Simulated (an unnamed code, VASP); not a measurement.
# GaP: VASP beside the unnamed code

Aim: how closely do two programs agree when they are given the same cell, functional and k mesh? The cell is taken from a series of runs on this material, whose earlier steps may have relaxed, scaled, displaced or heated it; both programs get it as it stands.

Program: the unnamed code. Level of theory: plane waves, with VASP 6.6.1 beside it; LDA. Results are calculated unless marked as measured.

## 1. Set-up

It takes space group P6_3mc (No. 186, hexagonal). The conventional cell has a = 3.799 Å, b = 3.799 Å, c = 6.265 Å, α = 90.00°, β = 90.00°, γ = 120.00°. Nearest to Ga lie 4 P at 2.33 to 2.34 Å. Nearest to P lie 4 Ga at 2.33 to 2.34 Å. Farther neighbours are not listed.

Coordinates:

```cif
data_structure
_symmetry_space_group_name_H-M 'P 1'
_symmetry_Int_Tables_number 1
_cell_length_a 3.7991
_cell_length_b 3.7991
_cell_length_c 6.2652
_cell_angle_alpha 90.000
_cell_angle_beta 90.000
_cell_angle_gamma 120.000
_cell_volume 78.31
loop_
_atom_site_label
_atom_site_type_symbol
_atom_site_fract_x
_atom_site_fract_y
_atom_site_fract_z
_atom_site_occupancy
Ga1 Ga 0.66667 0.33333 0.50011 1
Ga2 Ga 0.33333 0.66667 0.00011 1
P3 P 0.66667 0.33333 0.87389 1
P4 P 0.33333 0.66667 0.37389 1
```

## 2. VASP: relaxation of cell and atoms, LDA

The relaxed volume is the usual yardstick between codes: in a stiff, nearly cubic crystal its relative difference is about their pressure difference at one cell divided by the bulk modulus.

Lines of VASP's logs that name or quote its potential files are left out.

Input file INCAR:

```
SYSTEM = GaP
PREC = Accurate
ENCUT = 500
EDIFF = 1E-07
NELM = 120
ISMEAR = 0
SIGMA = 0.01
LREAL = .FALSE.
ALGO = Normal
GGA = CA
NBANDS = 24
LORBIT = 11
LWAVE = .FALSE.
LCHARG = .FALSE.
ISIF = 3
IBRION = 2
NSW = 80
EDIFFG = -0.005
LASPH = .TRUE.
GGA_COMPAT = .FALSE.
NELMIN = 4
EFERMI = MIDGAP
KPAR = 2
```

Input file POSCAR:

```
GaP
1.0
    3.7990720000      0.0000000000      0.0000000000
   -1.8995360000      3.2900930000      0.0000000000
    0.0000000000      0.0000000000      6.2651920000
Ga P
2 2
Direct
    0.6666667173      0.3333334346      0.5001088554
    0.3333332827      0.6666665654      0.0001088554
    0.6666667173      0.3333334346      0.8738911752
    0.3333332827      0.6666665654      0.3738911752
```

Input file KPOINTS:

```
Automatic mesh
0
Gamma
9 9 4
0 0 0
```

PAW data sets: Ga_d and P (LDA family, release 64).

On the command line:

```bash
$ mpirun -np 2 vasp_std
```

Numbers of over 12 decimals in the logs are rounded to 6 here.

The program printed:

```text
[banner, memory and clock lines left out]
running    2 mpi-ranks, on    1 nodes
 distrk:  each k-point on    1 cores,    2 groups
 distr:  one band on    1 cores,    1 groups

 POSCAR found type information on POSCAR GaP
 POSCAR found :  2 types and       4 ions
 LDA part: xc-table for (Slater(with rela. corr.)+CA(PZ))
 , standard interpolation
 POSCAR, INCAR and KPOINTS ok, starting setup
 FFT: planning ... GRIDC
 FFT: planning ... GRID_SOFT
 FFT: planning ... GRID
 WAVECAR not read
 entering main loop
       N       E                     dE             d eps       ncg     rms          rms(c)
DAV:   1     0.239173539935E+03    0.23917E+03   -0.17299E+04  1752   0.220E+03
DAV:   2     0.470718814153E+01   -0.23447E+03   -0.22779E+03  1888   0.468E+02
DAV:   3    -0.207835921851E+02   -0.25491E+02   -0.25289E+02  2136   0.122E+02
DAV:   4    -0.215263524640E+02   -0.74276E+00   -0.74188E+00  2144   0.227E+01
DAV:   5    -0.215446440352E+02   -0.18292E-01   -0.18288E-01  2280   0.307E+00    0.638E+00
DAV:   6    -0.209774895004E+02    0.56715E+00   -0.99073E-01  2496   0.142E+01    0.388E+00
DAV:   7    -0.208785796324E+02    0.98910E-01   -0.42489E-01  2080   0.353E+00    0.141E+00
DAV:   8    -0.208715962009E+02    0.69834E-02   -0.69120E-02  2288   0.339E+00    0.238E-01
DAV:   9    -0.208709769498E+02    0.61925E-03   -0.93355E-03  2192   0.181E+00    0.772E-02
DAV:  10    -0.208709208705E+02    0.56079E-04   -0.10560E-03  2488   0.400E-01    0.326E-02
DAV:  11    -0.208709510876E+02   -0.30217E-04   -0.17574E-04  2664   0.133E-01    0.289E-02
DAV:  12    -0.208709441592E+02    0.69284E-05   -0.26811E-05  2176   0.528E-02    0.226E-02
DAV:  13    -0.208709442841E+02   -0.12494E-06   -0.12387E-06  2336   0.765E-03    0.216E-02
DAV:  14    -0.208709470875E+02   -0.28033E-05   -0.24233E-06  1848   0.711E-03    0.444E-02
DAV:  15    -0.208709423395E+02    0.47480E-05   -0.44989E-05  2216   0.524E-02    0.229E-02
DAV:  16    -0.208709420755E+02    0.26395E-06   -0.31502E-06  1984   0.114E-02    0.209E-02
DAV:  17    -0.208709417092E+02    0.36631E-06   -0.28360E-07  1752   0.351E-03    0.145E-02
DAV:  18    -0.208709413697E+02    0.33953E-06   -0.57179E-07  1576   0.330E-03    0.410E-03
DAV:  19    -0.208709413548E+02    0.14920E-07   -0.31072E-08  1008   0.143E-03
   1 F= -.20870941E+02 E0= -.20870941E+02  d E =-.208709E+02
 curvature:   0.00 expect dE= 0.000E+00 dE for cont linesearch  0.000E+00
 trial: gam= 0.00000 g(F)=  0.726E-07 g(S)=  0.988E-04 ort = 0.000E+00 (trialstep = 0.100E+01)
 search vector abs. value=  0.989E-04
 bond charge predicted
       N       E                     dE             d eps       ncg     rms          rms(c)
DAV:   1    -0.208720313498E+02   -0.10900E-02   -0.14890E-02  2280   0.201E+00    0.191E-01
DAV:   2    -0.208711988716E+02    0.83248E-03   -0.19344E-03  2320   0.795E-01    0.893E-02
DAV:   3    -0.208709737634E+02    0.22511E-03   -0.30517E-04  2424   0.278E-01    0.172E-02
DAV:   4    -0.208709555968E+02    0.18167E-04   -0.38580E-05  2040   0.749E-02    0.695E-03
DAV:   5    -0.208709523950E+02    0.32017E-05   -0.25943E-06  2376   0.174E-02    0.161E-03
DAV:   6    -0.208709522529E+02    0.14209E-06   -0.38596E-07  1592   0.770E-03    0.396E-04
DAV:   7    -0.208709522527E+02    0.20646E-09   -0.31641E-08   992   0.206E-03
   2 F= -.20870952E+02 E0= -.20870952E+02  d E =-.108980E-04
 trial-energy change:   -0.000011  1 .order   -0.000017   -0.000099    0.000066
 step:   0.5493(harm=  0.6011)  dis= 0.00002  next Energy=   -20.870968 (dE=-0.262E-04)
 bond charge predicted
       N       E                     dE             d eps       ncg     rms          rms(c)
DAV:   1    -0.208711861359E+02   -0.23388E-03   -0.30196E-03  2280   0.902E-01    0.862E-02
DAV:   2    -0.208710167413E+02    0.16939E-03   -0.39257E-04  2320   0.361E-01    0.404E-02
DAV:   3    -0.208709711049E+02    0.45636E-04   -0.61847E-05  2440   0.124E-01    0.778E-03
DAV:   4    -0.208709674886E+02    0.36164E-05   -0.76612E-06  2032   0.332E-02    0.318E-03
DAV:   5    -0.208709668272E+02    0.66140E-06   -0.53241E-07  1992   0.797E-03    0.722E-04
DAV:   6    -0.208709668056E+02    0.21593E-07   -0.70852E-08   936   0.348E-03
   3 F= -.20870967E+02 E0= -.20870967E+02  d E =-.254508E-04
 curvature:  -0.30 expect dE=-0.249E-06 dE for cont linesearch -0.233E-06
 trial: gam=-0.08070 g(F)=  0.234E-07 g(S)=  0.820E-06 ort = 0.882E-05 (trialstep = 0.910E+00)
 search vector abs. value=  0.637E-07
 reached required accuracy - stopping structural energy minimisation
```

OUTCAR, selected parts (step 2):

```text
ion  position               nearest neighbor table
   1  0.667  0.333  0.500-   4 2.33   4 2.33   4 2.33   3 2.34
   2  0.333  0.667  0.000-   3 2.33   3 2.33   3 2.33   4 2.34
   3  0.667  0.333  0.874-   2 2.33   2 2.33   2 2.33   1 2.34
   4  0.333  0.667  0.374-   1 2.33   1 2.33   1 2.33   2 2.34

  LATTYP: Found a hexagonal cell.
 ALAT       =     3.7990720000
 C/A-ratio  =     1.6491374736

 Subroutine GETGRP returns: Found 12 space group operations
 (whereof  6 operations were pure point group operations)

The static configuration has the point symmetry C_3v.
 The point group associated with its full space group is C_6v.

 Found     36 irreducible k-points:

   k-points           NKPTS =     36   k-points in BZ     NKDIM =     36   number of bands    NBANDS=     24

   dimension x,y,z NGX =    28 NGY =   28 NGZ =   48
   dimension x,y,z NGXF=    56 NGYF=   56 NGZF=   96

   ENCUT  =  500.0 eV  36.75 Ry    6.06 a.u.   6.93  6.93 11.42*2*pi/ulx,y,z

   NELECT =      36.0000    total number of electrons

 k-points in reciprocal lattice and weights: Automatic mesh
   0.00000000  0.00000000  0.00000000       0.003
   0.11111111  0.00000000  0.00000000       0.019
   0.22222222  0.00000000  0.00000000       0.019
   0.33333333  0.00000000  0.00000000       0.019
   0.44444444  0.00000000  0.00000000       0.019
   0.11111111  0.11111111  0.00000000       0.019
   0.22222222  0.11111111  0.00000000       0.037
   0.33333333  0.11111111  0.00000000       0.037
   0.44444444  0.11111111  0.00000000       0.019
[...]
0.33333333  0.22222222  0.50000000       0.037
   0.33333333  0.33333333  0.50000000       0.006

 average (electrostatic) potential at core
       1 -66.2743       2 -66.2743       3 -84.3132       4 -84.3132

 E-fermi :   5.5983

 k-point     1 :       0.0000    0.0000    0.0000
  band No.  band energies     occupation
    ...
     14       3.6390      2.00000
     15       3.6390      2.00000
     16       4.7474      2.00000
     17       4.9493      2.00000
     18       4.9493      2.00000
     19       6.2473      0.00000
     20       6.8613      0.00000
     21       8.4768      0.00000
     22       8.4768      0.00000
     23       8.8733      0.00000
    ...

 k-point     2 :       0.1111    0.0000    0.0000
  band No.  band energies     occupation
    ...
     14       2.5882      2.00000
     15       3.3669      2.00000
     16       3.8528      2.00000
     17       4.5724      2.00000
     18       4.7698      2.00000
     19       7.0121      0.00000
     20       7.4880      0.00000
     21       8.4162      0.00000
     22       8.7993      0.00000
     23       9.2308      0.00000
    ...

 k-point     3 :       0.2222    0.0000    0.0000
  band No.  band energies     occupation
    ...
     14       1.0791      2.00000
     15       2.1468      2.00000
     16       2.8275      2.00000
     17       4.0164      2.00000
     18       4.3494      2.00000
     19       6.9155      0.00000
     20       7.9771      0.00000
     21       9.2032      0.00000
     22       9.3693      0.00000
     23       9.4217      0.00000
    ...

  Total        0.0036492      0.0036492      0.0064318      0.0000000     -0.0000000      0.0000000
  in kB        0.0745817      0.0745817      0.1314533      0.0000000     -0.0000000      0.0000000
  external PRESSURE =       0.0935389 kB  Pullay stress =       0.0000000 kB

  energy-cutoff  :      500.00
  volume of cell :       78.39
      direct lattice vectors                 reciprocal lattice vectors
     3.800331920  0.000000000  0.000000000     0.263134911  0.151921005  0.000000000
    -1.900165960  3.291184123 -0.000000000     0.000000000  0.303842010  0.000000000
    -0.000000000 -0.000000000  6.267532727     0.000000000  0.000000000  0.159552418

 POSITION                                       TOTAL-FORCE (eV/Angst)
 -----------------------------------------------------------------------------------
      1.90017      1.09706      3.13446        -0.000000     -0.000000      0.000348
      0.00000      2.19412      0.00070        -0.000000     -0.000000      0.000348
      1.90017      1.09706      5.47713         0.000000     -0.000000     -0.000348
      0.00000      2.19412      2.34336         0.000000      0.000000     -0.000348
 -----------------------------------------------------------------------------------
    total drift:                                0.000000     -0.000171      0.000431

  FREE ENERGIE OF THE ION-ELECTRON SYSTEM (eV)
  ---------------------------------------------------
  free  energy   TOTEN  =       -20.8709668056 eV

  energy  without entropy=      -20.8709668056  energy(sigma->0) =      -20.87096681

 reached required accuracy - stopping structural energy minimisation

 total charge
# of ion       s       p       d       tot
------------------------------------------
    1        0.876   0.894  10.018  11.787
    2        0.876   0.894  10.018  11.787
    3        1.022   1.535   0.000   2.557
    4        1.022   1.535   0.000   2.557
--------------------------------------------------
tot          3.795   4.858  20.036  28.689

[... 3 further parts left out ...]
```

(Continued in part 2 of 2.)

[Lines on the potential files, build, host, timing and source positions are cut from VASP's logs without a mark.]

[Logs are printed without paths, hosts, clocks, repeated set-up lines and the standing remarks that a program may print on its own settings, such as how far it seeks lower states.]

[Hosts, paths, dates, database ids (printed as entryN), source tags and the programs' standing remarks are cut or masked in the printed files.]

[VASP runs that did not converge can be left out without a line of their own.]
